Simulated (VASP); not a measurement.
# TaTi3 (Pm-3m) in VASP: single point with LDA

Aim: the single point of TaTi3 with LDA.

Program: VASP 6.6.1. These are calculated values, not measurements. Logs are shortened: lines on timing, memory, paths and dates and some standing lists are left out, and cuts for length are marked.

## Step 1: The cell of the first run

Symmetry: Pm-3m, No. 221, cubic system. The conventional cell has a = 4.133 Å, b = 4.133 Å, c = 4.133 Å, α = 90.00°, β = 90.00°, γ = 90.00°. Within 3.8 Å of Ti (site symmetry 4/mmm) lie 8 Ti at 2.92 Å and 4 Ta at 2.92 Å. Within 3.8 Å of Ta (site symmetry m-3m) lie 12 Ti at 2.92 Å.

## Step 2: Single point, LDA

The input, INCAR:

```
SYSTEM = TaTi3
  PREC = Accurate
  ENCUT = 500
  EDIFF = 1E-6
  ISMEAR = -1
  SIGMA = 0.1
  LREAL = .False.
  LASPH = .True.
  NELM = 120
  ALGO = Normal
  ISIF = 2
  LWAVE = .False.
  LCHARG = .True.
  GGA = CA
  LELF = .True.
  LVHAR = .True.
  NBANDS = 32
  GGA_COMPAT = .False.
```

The input, KPOINTS:

```
regular mesh
0
Gamma
  5 5 5
  0 0 0
```

The input, POSCAR:

```
TaTi3
1.0
    4.1330540000      0.0000000000      0.0000000000
    0.0000000000      4.1330540000      0.0000000000
    0.0000000000      0.0000000000      4.1330540000
Ti Ta
3 1
Direct
    0.0000000000      0.5000000000      0.5000000000
    0.5000000000      0.0000000000      0.5000000000
    0.5000000000      0.5000000000      0.0000000000
    0.0000000000      0.0000000000      0.0000000000
```

Potentials or basis: VASP PAW LDA potentials, release 64 (Ti_sv, Ta_pv).

On the command line:

```sh
$ cat potpaw_LDA.64/Ti_sv/POTCAR potpaw_LDA.64/Ta_pv/POTCAR > POTCAR
$ mpirun -np 1 vasp_std > vasp.out
```

OUTCAR:

```text
SYSTEM = TaTi3
   PREC = Accurate
   ENCUT = 500
   EDIFF = 1E-6
   ISMEAR = -1
   LREAL = .False.
   LASPH = .True.
   NELM = 120
   ISIF = 2
   GGA = CA

 ion  position               nearest neighbor table
   1  0.000  0.500  0.500-   4 2.92   4 2.92   4 2.92   4 2.92
   2  0.500  0.000  0.500-   4 2.92   4 2.92   4 2.92   4 2.92
   3  0.500  0.500  0.000-   4 2.92   4 2.92   4 2.92   4 2.92
   4  0.000  0.000  0.000-   1 2.92   2 2.92   3 2.92   1 2.92   2 2.92   1 2.92   3 2.92   1 2.92
                             2 2.92   3 2.92   2 2.92   3 2.92

  LATTYP: Found a simple cubic cell.
 ALAT       =     4.1330540000

  Lattice vectors:

 A1 = (   4.1330540000,   0.0000000000,   0.0000000000)
 A2 = (   0.0000000000,   4.1330540000,   0.0000000000)
 A3 = (   0.0000000000,   0.0000000000,   4.1330540000)

Analysis of symmetry for initial positions (statically):
=====================================================================
 Subroutine PRICEL returns:
 Original cell was already a primitive cell.

 Routine SETGRP: Setting up the symmetry group for a
 simple cubic supercell.

 Subroutine GETGRP returns: Found 48 space group operations
 (whereof 48 operations were pure point group operations)
 out of a pool of 48 trial point group operations.

The static configuration has the point symmetry O_h .

Analysis of symmetry for dynamics (positions and initial velocities):
=====================================================================
 Subroutine PRICEL returns:
 Original cell was already a primitive cell.

 Routine SETGRP: Setting up the symmetry group for a
 simple cubic supercell.

 Subroutine GETGRP returns: Found 48 space group operations
 (whereof 48 operations were pure point group operations)
 out of a pool of 48 trial point group operations.

The dynamic configuration has the point symmetry O_h .

 Subroutine INISYM returns: Found 48 space group operations
 (whereof 48 operations are pure point group operations),
 and found     1 'primitive' translations

----------------------------------------------------------------------------------------

                                     Primitive cell

  volume of cell :      70.6014

  direct lattice vectors                    reciprocal lattice vectors
     4.133054000  0.000000000  0.000000000     0.241951835  0.000000000  0.000000000
     0.000000000  4.133054000  0.000000000     0.000000000  0.241951835  0.000000000
     0.000000000  0.000000000  4.133054000     0.000000000  0.000000000  0.241951835

  length of vectors
     4.133054000  4.133054000  4.133054000     0.241951835  0.241951835  0.241951835

  position of ions in fractional coordinates (direct lattice)
     0.000000000  0.500000000  0.500000000
     0.500000000  0.000000000  0.500000000
     0.500000000  0.500000000  0.000000000
     0.000000000  0.000000000  0.000000000

  ion indices of the primitive-cell ions
   primitive index   ion index
                 1           1
                 2           2
                 3           3
                 4           4

----------------------------------------------------------------------------------------

 KPOINTS: regular mesh

Automatic generation of k-mesh.
 Grid dimensions read from file:
 generate k-points for:    5    5    5

 Generating k-lattice:

  Cartesian coordinates                     Fractional coordinates (reciprocal lattice)
     0.048390367  0.000000000  0.000000000     0.200000000  0.000000000  0.000000000
     0.000000000  0.048390367  0.000000000     0.000000000  0.200000000  0.000000000
     0.000000000  0.000000000  0.048390367     0.000000000  0.000000000  0.200000000

  Length of vectors
     0.048390367  0.048390367  0.048390367

  Shift w.r.t. Gamma in fractional coordinates (k-lattice)
     0.000000000  0.000000000  0.000000000

 Subroutine IBZKPT returns following result:
 ===========================================

 Found     10 irreducible k-points:

 Following reciprocal coordinates:
            Coordinates               Weight
  0.000000  0.000000  0.000000      1.000000
  0.200000  0.000000  0.000000      6.000000
  0.400000  0.000000  0.000000      6.000000
  0.200000  0.200000  0.000000     12.000000
  0.400000  0.200000  0.000000     24.000000
  0.400000  0.400000  0.000000     12.000000
  0.200000  0.200000  0.200000      8.000000
  0.400000  0.200000  0.200000     24.000000
  0.400000  0.400000  0.200000     24.000000
  0.400000  0.400000  0.400000      8.000000
   k-points           NKPTS =     10   k-points in BZ     NKDIM =     10   number of bands    NBANDS=     32
   number of dos      NEDOS =    301   number of ions     NIONS =      4
   total plane-waves  NPLWV =  27000
   dimension x,y,z NGX =    30 NGY =   30 NGZ =   30
   dimension x,y,z NGXF=    60 NGYF=   60 NGZF=   60
   ions per type =               3   1
   NGX,Y,Z   is equivalent  to a cutoff of  12.07, 12.07, 12.07 a.u.
   NGXF,Y,Z  is equivalent  to a cutoff of  24.13, 24.13, 24.13 a.u.
 SYSTEM =  TaTi3
   PREC   = accura    normal or accurate (medium, high low for compatibility)
   ISTART =      0    job   : 0-new  1-cont  2-samecut
   ICHARG =      2    charge: 1-file 2-atom 10-const
   ISPIN  =      1    spin polarized calculation?
   LNONCOLLINEAR =      F non collinear calculations
   LSORBIT =      F    spin-orbit coupling
   LASPH  =      T    aspherical Exc in radial PAW
   ENCUT  =  500.0 eV  36.75 Ry    6.06 a.u.   7.54  7.54  7.54*2*pi/ulx,y,z
   NELM   =    120;   NELMIN=  2; NELMDL= -5     # of ELM steps
   EDIFF  = 0.1E-05   stopping-criterion for ELM
   LREAL  =      F    real-space projection
   EDIFFG = 0.1E-04   stopping-criterion for IOM
   NSW    =      0    number of steps for IOM
   IBRION =     -1    ionic relax: 0-MD 1-quasi-New 2-CG
   NFREE  =      0    steps in history (QN), initial steepest desc. (CG)
   ISIF   =      2    stress and relaxation
   ISYM   =      2    0-nonsym 1-usesym 2-fastsym
   POTIM  = 0.5000    time-step for ionic-motion
   TEBEG  =    0.0;   TEEND  =   0.0 temperature during run
   PSTRESS=    0.0 pullay stress
   NELECT =      47.0000    total number of electrons
   NUPDOWN=      -1.0000    fix difference up-down
   EMIN   =  10.00;   EMAX   =-10.00  energy-range for DOS
   EFERMI =   0.00;   METHOD = LEGACY
   ISMEAR =    -1;   SIGMA  =   0.10  broadening in eV -4-tet -1-fermi 0-gaus
   EFERMI_NEDOS =   21; number of points for ismear=-14 and -15
   IALGO  =     38    algorithm
   IMIX   =      4    mixing-type and parameters
     AMIX     =   0.40;   BMIX     =  1.00
     AMIX_MAG =   1.60;   BMIX_MAG =  1.00
  volume/ion in A,a.u.               =      17.65       119.11
  Fermi-wavevector in a.u.,A,eV,Ry     =   1.429452  2.701273 27.801250  2.043334
  Thomas-Fermi vector in A             =   2.549404
   LORBIT       =      0    0 simple, 1 ext, 2 COOP (PROOUT), +10 PAW based schemes
   GGA     = CA    functional components
   LHFCALC =     F    Hartree Fock is set to
   AEXX    =    0.0000 exact exchange contribution
   IVDW    =     0    specifies the selected vdW correction
   LEPSILON=     F    determine dielectric tensor
   LRPA    =     F    only Hartree local field effects (RPA)
 non-spin polarized calculation
  energy-cutoff  :      500.00
  volume of cell :       70.60
 maximum number of plane-waves:      1812
 NGX is ok and might be reduce to    30
   NGX = 15   NGY = 15   NGZ = 15

 number of electron      47.0000031 magnetization

 Free energy of the ion-electron system (eV)
  ---------------------------------------------------
  ext. energy  EPLUGINS =         0.00000000
  ---------------------------------------------------
  free energy    TOTEN  =       -38.05298659 eV

  energy without entropy =      -37.83154651  energy(sigma->0) =      -37.94226655

 E-fermi :   7.3429     XC(G=0): -12.0237

 val. band max:        7.2617152007   @ k =   0.4000   0.2000   0.2000
 cond. band min:       7.3652371548   @ k =   0.2000   0.2000   0.2000
 fundamental gap:      0.1035219542
 Fermi energy:         7.3429064421

 k-point     1 :       0.0000    0.0000    0.0000
  band No.  band energies     occupation
      1     -48.6763      2.00000
      2     -48.5555      2.00000
      3     -48.5555      2.00000
      4     -26.5397      2.00000
      5     -26.5397      2.00000
      6     -26.5397      2.00000
[... 24 lines left out ...]
     31      10.7655      0.00000
     32      11.0868      0.00000

 k-point     2 :       0.2000    0.0000    0.0000
  band No.  band energies     occupation
      1     -48.6662      2.00000
      2     -48.5657      2.00000
      3     -48.5554      2.00000
      4     -26.5260      2.00000
      5     -26.5260      2.00000
      6     -26.5207      2.00000
[... 24 lines left out ...]
     31      10.3952      0.00000
     32      11.0171      0.00000

 k-point     3 :       0.4000    0.0000    0.0000
  band No.  band energies     occupation
      1     -48.6430      2.00000
      2     -48.5892      2.00000
      3     -48.5552      2.00000
      4     -26.5031      2.00000
      5     -26.5031      2.00000
      6     -26.4887      2.00000
[... 24 lines left out ...]
     31       9.8543      0.00000
     32       9.9533      0.00000

 k-point     4 :       0.2000    0.2000    0.0000
  band No.  band energies     occupation
      1     -48.6570      2.00000
      2     -48.5694      2.00000
      3     -48.5608      2.00000
      4     -26.5348      2.00000
      5     -26.5131      2.00000
      6     -26.4991      2.00000
[... 24 lines left out ...]
     31      10.1265      0.00000
     32      10.6989      0.00000

 k-point     5 :       0.4000    0.2000    0.0000
  band No.  band energies     occupation
      1     -48.6350      2.00000
      2     -48.5893      2.00000
      3     -48.5627      2.00000
      4     -26.5192      2.00000
      5     -26.4950      2.00000
      6     -26.4915      2.00000
[... 24 lines left out ...]
     31       9.6629      0.00000
     32       9.9338      0.00000

 k-point     6 :       0.4000    0.4000    0.0000
  band No.  band energies     occupation
      1     -48.6153      2.00000
      2     -48.5917      2.00000
      3     -48.5796      2.00000
      4     -26.5316      2.00000
      5     -26.5181      2.00000
      6     -26.4722      2.00000
[... 24 lines left out ...]
     31       9.2268      0.00000
     32       9.6318      0.00000

 k-point     7 :       0.2000    0.2000    0.2000
  band No.  band energies     occupation
      1     -48.6486      2.00000
      2     -48.5692      2.00000
      3     -48.5692      2.00000
      4     -26.5335      2.00000
      5     -26.5335      2.00000
      6     -26.4762      2.00000
[... 24 lines left out ...]
     31       9.6368      0.00000
     32      10.2009      0.00000

 k-point     8 :       0.4000    0.2000    0.2000
  band No.  band energies     occupation
      1     -48.6284      2.00000
      2     -48.5893      2.00000
      3     -48.5690      2.00000
      4     -26.5315      2.00000
      5     -26.5262      2.00000
      6     -26.4829      2.00000
[... 24 lines left out ...]
     31       9.3363      0.00000
     32       9.9695      0.00000

 k-point     9 :       0.4000    0.4000    0.2000
  band No.  band energies     occupation
      1     -48.6118      2.00000
      2     -48.5915      2.00000
      3     -48.5828      2.00000
      4     -26.5498      2.00000
      5     -26.5449      2.00000
      6     -26.5028      2.00000
[... 24 lines left out ...]
     31       8.7350      0.00000
     32      10.1198      0.00000

 k-point    10 :       0.4000    0.4000    0.4000
  band No.  band energies     occupation
      1     -48.6028      2.00000
      2     -48.5912      2.00000
      3     -48.5912      2.00000
      4     -26.5784      2.00000
      5     -26.5784      2.00000
      6     -26.5573      2.00000
[... 24 lines left out ...]
     31       8.1956      0.00040
     32      10.8130      0.00000

------------------------ aborting loop because EDIFF is reached ----------------------------------------

  FORCE on cell =-STRESS in cart. coord.  units (eV):
  Direction    XX          YY          ZZ          XY          YZ          ZX
  --------------------------------------------------------------------------------------
  -------------------------------------------------------------------------------------
  Total       -4.0654919     -4.0654919     -4.0654919      0.0000000      0.0000000      0.0000000
  in kB      -92.2593602    -92.2593602    -92.2593602      0.0000000      0.0000000      0.0000000
  external PRESSURE =     -92.2593602 kB  Pullay stress =       0.0000000 kB

 VOLUME and BASIS-vectors are now :
 -----------------------------------------------------------------------------
  energy-cutoff  :      500.00
  volume of cell :       70.60
      direct lattice vectors                 reciprocal lattice vectors
     4.133054000  0.000000000  0.000000000     0.241951835  0.000000000  0.000000000
     0.000000000  4.133054000  0.000000000     0.000000000  0.241951835  0.000000000
     0.000000000  0.000000000  4.133054000     0.000000000  0.000000000  0.241951835

 POSITION                                       TOTAL-FORCE (eV/Angst)
 -----------------------------------------------------------------------------------
      0.00000      2.06653      2.06653         0.000000      0.000000      0.000000
      2.06653      0.00000      2.06653         0.000000      0.000000      0.000000
      2.06653      2.06653      0.00000         0.000000      0.000000      0.000000
      0.00000      0.00000      0.00000         0.000000      0.000000      0.000000
 -----------------------------------------------------------------------------------
    total drift:                                0.000000      0.000000     -0.000000

  FREE ENERGIE OF THE ION-ELECTRON SYSTEM (eV)
  ---------------------------------------------------
  free  energy   TOTEN  =       -38.0529865908 eV

  energy  without entropy=      -37.8315465098  energy(sigma->0) =      -37.94226655
```

Run time: 10 s. Hardware: 1 thread of Intel Xeon 6975P-C (Granite Rapids), shared host; peak memory 0.15 GiB.

Results:

* Free energy: -38.0530 eV
* Pressure: -9.2 GPa
* Band gap on the k mesh: zero (an odd number of electrons rules out a gap without spin polarisation)

Caveat: the cell stands under tension; spin-orbit coupling is left out, which moves the levels of the heavy elements.
